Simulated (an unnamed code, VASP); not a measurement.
**TiNi: VASP beside the unnamed code**

Aim: how closely do two programs agree when they are given the same cell, functional and k mesh?

Method: plane waves, with VASP 6.6.1 beside it; relaxation of cell and atoms at PBEsol, in the unnamed code.

## Step 1: The structure

It takes space group Pm-3m (No. 221, cubic). The conventional cell has a = 2.988 Å, b = 2.988 Å, c = 2.988 Å, α = 90.00°, β = 90.00°, γ = 90.00°. Ni has 8 Ti at 2.59 Å nearest. Nearest to Ti lie 8 Ni at 2.59 Å. Farther neighbours are not listed.

## Step 2: unnamed code: relaxation of cell and atoms, PBEsol

The unnamed code runs on its default PAW (the set named soft_2) files.

The relaxed volume is the usual yardstick between codes: its relative difference is about their pressure difference at one cell divided by the bulk modulus.

Input file input.yaml:

```yaml
crystal:
  lattice:
    - [2.98806613, 0.0, 0.0]
    - [0.0, 2.98806613, 0.0]
    - [0.0, 0.0, 2.98806613]
  atoms:
    - { symbol: Ni, position: [0.0, 0.0, 0.0], spin: 1.0 }
    - { symbol: Ti, position: [0.5, 0.5, 0.5], spin: 1.0 }
hamiltonian:
  xc: pbesol
  pseudopotentials: { kind: paw }
magnetization:
  spin_polarized: true
kpoints:
  mp_grid: { grid: [10, 10, 10] }
scf:
  occupations: { method: methfessel_paxton, width: 0.1 }
relax:
  f_tol: 0.01
  max_steps: 60
  cell: { stress_tol: 0.05 }
output:
  forces: true
  stress: true
  write_density: true
  write_potential: true
  elf: true
  volumetric_format: npy
```

Started as:

```
$ dft run input.yaml --threads 4 --pin off --max-ram 9216MiB --backend cpu --events-out ev --progress --plain --runs-dir out
```

Numbers of over 12 decimals in the logs are rounded to 6 here.

The log of the run:

```text
Engine: dft, aarch64-unknown-linux-gnu
Pseudopotentials: kind: paw
Pseudopotential: Ni, paw, valence charge 18, recommended cutoff 420 eV (normal), Ni.paw
Pseudopotential: Ti, paw, valence charge 12, recommended cutoff 420 eV (normal), Ti.paw
Functional definition: PBEsol
  exchange = pbesol_x
  correlation = pbesol_c
Crystal: 2 atoms, lattice volume = 26.679 Å³
Basis set: ecut = 420 eV, 485 PW (Γ), exchange–correlation on 40×40×40 points (8 copies of the dense FFT grid, shifted against one another)
Bands: 20, of which v1, the nominal top of the filled ones, is band 15 counted from 1 (14 counted from 0)
Symmetry: 48 space group operations
Space group: Pm-3m (ITA 221), of the structure as read, at distance tolerance 3.0e-5 Å
Magnetic group: BNS 221.92 (UNI 1594), of the structure as read, at distance tolerance 3.0e-5 Å
k-points: 56 of 1000
Non-local potential: Ni, projectors of the file, l = 0: 3, l = 1: 2, l = 2: 3, l = 3: 1
Non-local potential: Ti, projectors of the file, l = 0: 3, l = 1: 2, l = 2: 3, l = 3: 1
PAW form: soft (Blöchl's): semilocal exchange-correlation on the pseudo side does not see the compensation charge
PAW frozen core: Ni, regenerated for the run's functional, and the local potential with it (the file was generated under x = pbe(κ = 0.804, μ = 0.219515), c = pbe(β = 0.066725))
PAW frozen core: Ti, regenerated for the run's functional, and the local potential with it (the file was generated under x = pbe(κ = 0.804, μ = 0.219515), c = pbe(β = 0.066725))
PAW one-centre angular grid: Ni, 590 points (default); XC on 64 Gauss nodes
PAW one-centre angular grid: Ti, 590 points (default); XC on 64 Gauss nodes
Initial density: superposition of atomic densities (chi_scale 0.1, normalization cell)
Starting moments: Σ|m| = 2 μB on 2 of 2 sites
Initial wavefunctions: pseudopotential atomic-orbital guess
Functional: x = pbesol(κ = 0.804, μ = 0.123457), c = pbesol(β = 0.046)
SCF iter   1: F=—  HF=-8279.181282 eV  |F-HF|=—  |Δ(HF+E_count)|=         —  Δρ=6.56e-2 (↑6.56e-2 ↓3.35e-2)  dr2=1.54e0  dr2_m=2.29e-1  M=1.370 μB ∫|m|=1.371 μB  β_m=0.30  ethr=3.10e-3  ⟨swp⟩=3.7  Hψ=8314  notcnv=0
Mixer restart at iter 1: flushing history
preconditioner: auto → none  [metal: Δε(μ)=0.008 eV  Ē_g=5.444 eV  σ=0.100 eV  W_gap=0.05  n_scr=6 (ndim 8)  ℏωp=26.9 eV  f_vac=0.000  D(μ)=2.67/eV (n_scr^D=32)  sad-step TF]
SCF iter   2: F=—  HF=-8278.649187 eV  |F-HF|=—  |Δ(HF+E_count)|=   5.32e-1  Δρ=3.90e-2 (↑3.90e-2 ↓3.33e-2)  dr2=8.49e-1  dr2_m=1.74e-1  M=1.241 μB ∫|m|=1.242 μB  β_m=0.41  ethr=3.10e-3  ⟨swp⟩=2.5  Hψ=4205  notcnv=0  defer=37
SCF iter   3: F=—  HF=-8278.999657 eV  |F-HF|=—  |Δ(HF+E_count)|=   3.50e-1  Δρ=2.55e-2 (↑2.55e-2 ↓1.60e-2)  dr2=1.29e-1  dr2_m=6.93e-2  M=1.233 μB ∫|m|=1.235 μB  β_m=0.40  ethr=2.83e-3  ⟨swp⟩=3.0  Hψ=4163  notcnv=0  defer=37
SCF iter   4: F=—  HF=-8279.349054 eV  |F-HF|=—  |Δ(HF+E_count)|=         —  Δρ=7.50e-2 (↑7.50e-2 ↓6.73e-2)  dr2=2.87e-2  dr2_m=1.23e0  M=0.132 μB ∫|m|=0.156 μB  β_m=1.00  ethr=4.32e-4  ⟨swp⟩=2.5  Hψ=4149  notcnv=0  defer=34
Mixer restart at iter 4: flushing history
SCF iter   5: F=—  HF=-8279.655924 eV  |F-HF|=—  |Δ(HF+E_count)|=   3.07e-1  Δρ=4.79e-2 (↑3.49e-2 ↓4.79e-2)  dr2=1.23e0  dr2_m=1.12e-2  M=0.056 μB ∫|m|=0.063 μB  β_m=0.40  ethr=1.67e-4  ⟨swp⟩=2.1  Hψ=4454  notcnv=0  defer=34
SCF iter   6: F=—  HF=-8279.970251 eV  |F-HF|=—  |Δ(HF+E_count)|=   3.14e-1  Δρ=5.83e-2 (↑5.83e-2 ↓4.93e-2)  dr2=2.21e0  dr2_m=6.45e-3  M=0.034 μB ∫|m|=0.044 μB  β_m=0.22  ethr=1.67e-4  ⟨swp⟩=3.5  Hψ=6218  notcnv=0  defer=8
SCF iter   7: F=—  HF=-8279.612990 eV  |F-HF|=—  |Δ(HF+E_count)|=   3.57e-1  Δρ=1.30e-2 (↑1.30e-2 ↓5.96e-3)  dr2=5.90e-2  dr2_m=5.80e-3  M=0.034 μB ∫|m|=0.042 μB  β_m=0.42  ethr=1.67e-4  ⟨swp⟩=2.2  Hψ=5394  notcnv=0  defer=13
SCF iter   8: F=—  HF=-8279.607132 eV  |F-HF|=—  |Δ(HF+E_count)|=   5.86e-3  Δρ=5.05e-3 (↑1.22e-3 ↓5.05e-3)  dr2=5.94e-3  dr2_m=1.53e-3  M=0.021 μB ∫|m|=0.025 μB  β_m=0.52  ethr=1.67e-4  ⟨swp⟩=2.1  Hψ=3733  notcnv=0  defer=9
SCF iter   9: F=—  HF=-8279.613774 eV  |F-HF|=—  |Δ(HF+E_count)|=   6.64e-3  Δρ=8.93e-4 (↑6.70e-4 ↓8.93e-4)  dr2=2.95e-5  dr2_m=1.44e-4  M=0.007 μB ∫|m|=0.009 μB  β_m=0.72  ethr=1.98e-5  ⟨swp⟩=2.0  Hψ=3105  notcnv=0  defer=9
SCF iter  10: F=—  HF=-8279.614070 eV  |F-HF|=—  |Δ(HF+E_count)|=   2.96e-4  Δρ=1.51e-4 (↑1.51e-4 ↓6.70e-5)  dr2=6.84e-6  dr2_m=2.01e-6  M=0.001 μB ∫|m|=0.002 μB  β_m=0.82  ethr=9.83e-8  ⟨swp⟩=2.2  Hψ=4094  notcnv=0  defer=9
SCF iter  11: F=—  HF=-8279.608067 eV  |F-HF|=—  |Δ(HF+E_count)|=         —  Δρ=1.62e-4 (↑1.62e-4 ↓1.58e-4)  dr2=1.87e-5  dr2_m=1.09e-7  M=0.001 μB ∫|m|=0.001 μB  β_m=0.82  ethr=2.28e-8  ⟨swp⟩=2.0  Hψ=3325  notcnv=0  defer=9
Mixer restart at iter 11: flushing history
iteration 11: the input's own smearing fills from here on; a Gaussian of 0.1 eV has filled iterations ahead of it
SCF iter  12: F=—  HF=-8279.608078 eV  |F-HF|=—  |Δ(HF+E_count)|=   1.11e-5  S|Δr|=    0.00e0  Δρ=4.17e-4 (↑4.17e-4 ↓4.13e-4)  dr2=1.14e-4  dr2_m=5.68e-8  M=0.001 μB ∫|m|=0.001 μB  β_m=0.37  ethr=2.28e-8  ⟨swp⟩=2.1  Hψ=3981  notcnv=0  defer=9  recentre
SCF iter  13: F=—  HF=-8279.608070 eV  |F-HF|=—  |Δ(HF+E_count)|=   7.63e-6  S|Δr|=    0.00e0  Δρ=3.72e-4 (↑3.55e-4 ↓3.72e-4)  dr2=1.14e-4  dr2_m=7.50e-8  M=0.001 μB ∫|m|=0.001 μB  β_m=0.32  ethr=2.28e-8  ⟨swp⟩=2.1  Hψ=3982  notcnv=0  defer=9
SCF iter  14: F=—  HF=-8279.608062 eV  |F-HF|=—  |Δ(HF+E_count)|=   8.25e-6  S|Δr|=    0.00e0  Δρ=3.29e-5 (↑3.19e-5 ↓3.29e-5)  dr2=2.27e-7  dr2_m=6.12e-8  M=0.001 μB ∫|m|=0.001 μB  β_m=0.46  ethr=2.28e-8  ⟨swp⟩=2.0  Hψ=3064  notcnv=0  defer=9
SCF iter  15: F=—  HF=-8279.608062 eV  |F-HF|=—  |Δ(HF+E_count)|=   8.78e-9  S|Δr|=    0.00e0  Δρ=1.39e-5 (↑1.39e-5 ↓1.07e-5)  dr2=3.40e-8  dr2_m=2.85e-8  M=0.001 μB ∫|m|=0.001 μB  β_m=0.73  ethr=3.33e-10  ⟨swp⟩=6.5  Hψ=11527  notcnv=0
SCF iter  16: F=—  HF=-8279.608062 eV  |F-HF|=—  |Δ(HF+E_count)|=   3.38e-8  S|Δr|=    0.00e0  Δρ=7.52e-6 (↑5.46e-6 ↓7.52e-6)  dr2=8.77e-9  dr2_m=8.38e-9  M=0.000 μB ∫|m|=0.000 μB  β_m=0.86  ethr=1.13e-10  ⟨swp⟩=6.0  Hψ=10626  notcnv=0
SCF iter  17: F=—  HF=-8279.608062 eV  |F-HF|=—  |Δ(HF+E_count)|=   1.28e-8  S|Δr|=    0.00e0  Δρ=4.58e-6 (↑4.58e-6 ↓3.52e-6)  dr2=1.21e-8  dr2_m=4.61e-10  M=0.000 μB ∫|m|=0.000 μB  β_m=0.93  ethr=2.92e-11  ⟨swp⟩=6.0  Hψ=10460  notcnv=0
SCF iter  18: F=—  HF=-8279.608062 eV  |F-HF|=—  |Δ(HF+E_count)|=  5.69e-10  S|Δr|=    0.00e0  Δρ=1.21e-6 (↑4.09e-7 ↓1.21e-6)  dr2=4.62e-10  dr2_m=5.56e-11  M=0.000 μB ∫|m|=0.000 μB  β_m=0.97  ethr=2.92e-11  ⟨swp⟩=5.8  Hψ=10329  notcnv=0
SCF iter  19: F=-8279.608062 eV  HF=-8279.608062 eV  |F-HF|=1.09e-11  |Δ(HF+E_count)|=  2.00e-11  S|Δr|=    0.00e0  Δρ=2.03e-7 (↑7.24e-8 ↓2.03e-7)  dr2=1.02e-11  dr2_m=3.10e-12  M=0.000 μB ∫|m|=0.000 μB  ethr=1.54e-12  ⟨swp⟩=5.0  Hψ=9101  notcnv=0
WARN: the starting moments were not kept: the SCF closed with an absolute magnetisation of 2.0e-6 μB, where they sum to 2 μB in size (2 sites). That is at most 0.1 of that sum. Measured as dr2_m measures the in/out step, that magnetisation stands 3.6e-12 eV from none, at or under the dr2_threshold of 1.0e-7 eV: it is no larger than a step whose dr2_m would equal this threshold. The system may hold no moment; this SCF [...]
SCF 1 converged in 19 iterations: F = -8279.608062 eV  dr2 = 1.02e-11
  greatest PAW one-centre occupation: 1.001 electrons in one spin orbital (limit 2), on the Ni atom at site 0 (counted from 0), in its partial waves of l = 1
relax step   1: F+E_penalty+E_count = -8279.60806178 eV  Δ(F+E_penalty+E_count) = +0.000e0 eV  max|allowed force component| = 3.902e-29 eV/Å  Δτ_max = 0.0000 Å  P = -3.111 GPa  Ω = 26.679 Å³  (19 SCF iters, accepted)
[...]
relax step   2: F+E_penalty+E_count = -8279.61291095 eV  Δ(F+E_penalty+E_count) = -4.849e-3 eV  max|allowed force component| = 3.418e-30 eV/Å  Δτ_max = 0.0000 Å  P = -0.010 GPa  Ω = 26.198 Å³  energy of the carried Pulay correction = +9.377e-5 eV  (10 SCF iters, dr2 threshold 2.00e-7 eV, accepted)
[...]
relax step   3: F+E_penalty+E_count = -8279.61281585 eV  Δ(F+E_penalty+E_count) = +9.510e-5 eV  max|allowed force component| = 1.261e-29 eV/Å  Δτ_max = 0.0000 Å  P = -0.008 GPa  Ω = 26.198 Å³  stress off target by 7.88e-3 GPa  SCF on the basis re-selected at this cell (its energy is not comparable with the rows above)  (6 SCF iters)
basis re-selected at this cell: Δ(F+E_penalty+E_count) = +9.510e-5 eV, ΔP = +0.002 GPa vs the last step (what re-selecting the basis moved, of the pressure what is left beyond the Pulay correction that the steps carried, after the strain that the cell walked since its last selection, with what the two solves' SCF thresholds leave and, on support functions, any second-order correction that the steps lacked; it is no m [...]
SCF converged after 6 iterations
Stability not checked: this state was not tested for a lower state beside it, because cold or Methfessel-Paxton smearing, or corrected tetrahedra, fill the levels in a way that the test cannot read (fill_not_monotonic; see scf.lower_state_search)
Magnetization: 0.0000 μB (15.0000 up, 15.0000 down)
Absolute magnetization: 0.0000 μB (∫|ρ↑−ρ↓|, with the PAW one-centre terms)
Spin contamination: 0.0000 ħ² per cell (⟨S²⟩ above its minimum at these occupations)
Per-site moments (μB) at R_I (Å): [(3.010060780414491e-7, 1.060994), (4.6891332990900535e-6, 1.060994)]
Free energy (F): -8279.612816 eV
Harris-Foulkes:  -8279.612816 eV  (|F-HF|=1.82e-12)
Internal energy: -8279.612570 eV  (E = F + TS)
E sigma→0 (E₀):  -8279.612754 eV
Entropy (-TS):   -0.000246 eV (-0.123 meV/atom)
Fermi energy:    16.730188 eV
Step filling:    the computed levels leave a gap of 0.0000 eV = 0.0 smearing widths at the electron count; against every level under it full and every level over it empty, smearing changes F+E_penalty+E_count by -0.591 meV and its σ→0 estimate by -0.529 meV
--- Per-component energies (eV) ---
  E_band       = -438.194602
  E_kinetic    = 557.183625
  E_local      = -4531.253972  (includes V_loc(G=0)·N_el)
  E_nonlocal   = 642.634134
  E_hartree    = 1908.513970
  E_xc         = -182.569872
  E_vxc        = -232.679984  (∫ρ·V_xc dr)
  E_paw        = -2615.687290  (= ΣΔE_a)
  E_vpaw       = -691.106740  (= ΣTr[D̂ρ^β])
  E_aug_tail   = 0.000556  (compensation charges beyond the density's cutoff)
  E_ewald      = -4058.770394
  E_core_change = 0.336673  (= ΣΔE_core)
  E_smearing   = -0.000246  (= −TS)
  E_closure    = 0.000000  (closes the sum)
  Σ components = -8279.612816   (vs F -8279.612816, Δ=0.00e0)
--- Forces (eV/Å), atoms counted from 1 ---
  atom   1  Ni     0.00000000    -0.00000000    -0.00000000
  atom   2  Ti    -0.00000000    -0.00000000    -0.00000000
  max |Σ_I F_I| component: 2.53e-29 eV/Å
--- Stress (GPa, compression-positive) ---
       -0.007878      -0.000000      -0.000000
       -0.000000      -0.007878      -0.000000
        0.000000      -0.000000      -0.007878
  P = ⅓ Tr σ = -0.0079 GPa (-0.079 kbar)
--- Band table (eV; the first three rows and the last of 112) ---
  k-point 0 ↑: bands = [... 11 lower, 14.6526, 14.6526, 14.6526, 17.1530, 17.1530, 19.3715, 19.3715, 19.3715, ... 1 higher]
  k-point 1 ↑: bands = [... 11 lower, 14.6389, 14.6389, 14.6807, 17.0672, 17.1853, 19.1054, 19.1054, 19.3375, ... 1 higher]
  k-point 2 ↑: bands = [... 11 lower, 14.6061, 14.6061, 14.7565, 16.8216, 17.2151, 18.5146, 18.5146, 19.2464, ... 1 higher]
  k-point 55 ↓: bands = [... 11 lower, 14.4535, 14.4535, 14.4535, 15.4115, 15.4115, 19.9202, 19.9202, 22.9386, ... 1 higher]
--- Relaxed structure (2 steps of the walk, 2 accepted, 1 SCFs on fresh bases) ---
  F+E_penalty+E_count = -8279.61281585 eV   max|allowed force component| = 1.261e-29 eV/Å   (the final SCF, on the basis selected at the relaxed cell)
  cell:  # Å, volume = 26.1984 Å³
    - [2.970013, 0, 0]
    - [0, 2.970013, 0.0]
    - [0.0, 0.0, 2.970013]
  atoms:
    - { symbol: Ni, position: [0, 0, 0] }
    - { symbol: Ti, position: [0.5, 0.5, 0.5] }
```

Run time: 3.5 s. Hardware: 4 threads of Arm Neoverse V2, shared host; peak memory 0.34 GiB.

(Continued in part 2 of 2.)

[Lines on the potential files, build, host, timing and source positions are cut from VASP's logs without a mark.]

[Logs are printed without paths, hosts, clocks, repeated set-up lines and the standing remarks that a program may print on its own settings, such as how far it seeks lower states.]

[Hosts, paths, dates, database ids (printed as entryN), source tags and the programs' standing remarks are cut or masked in the printed files.]
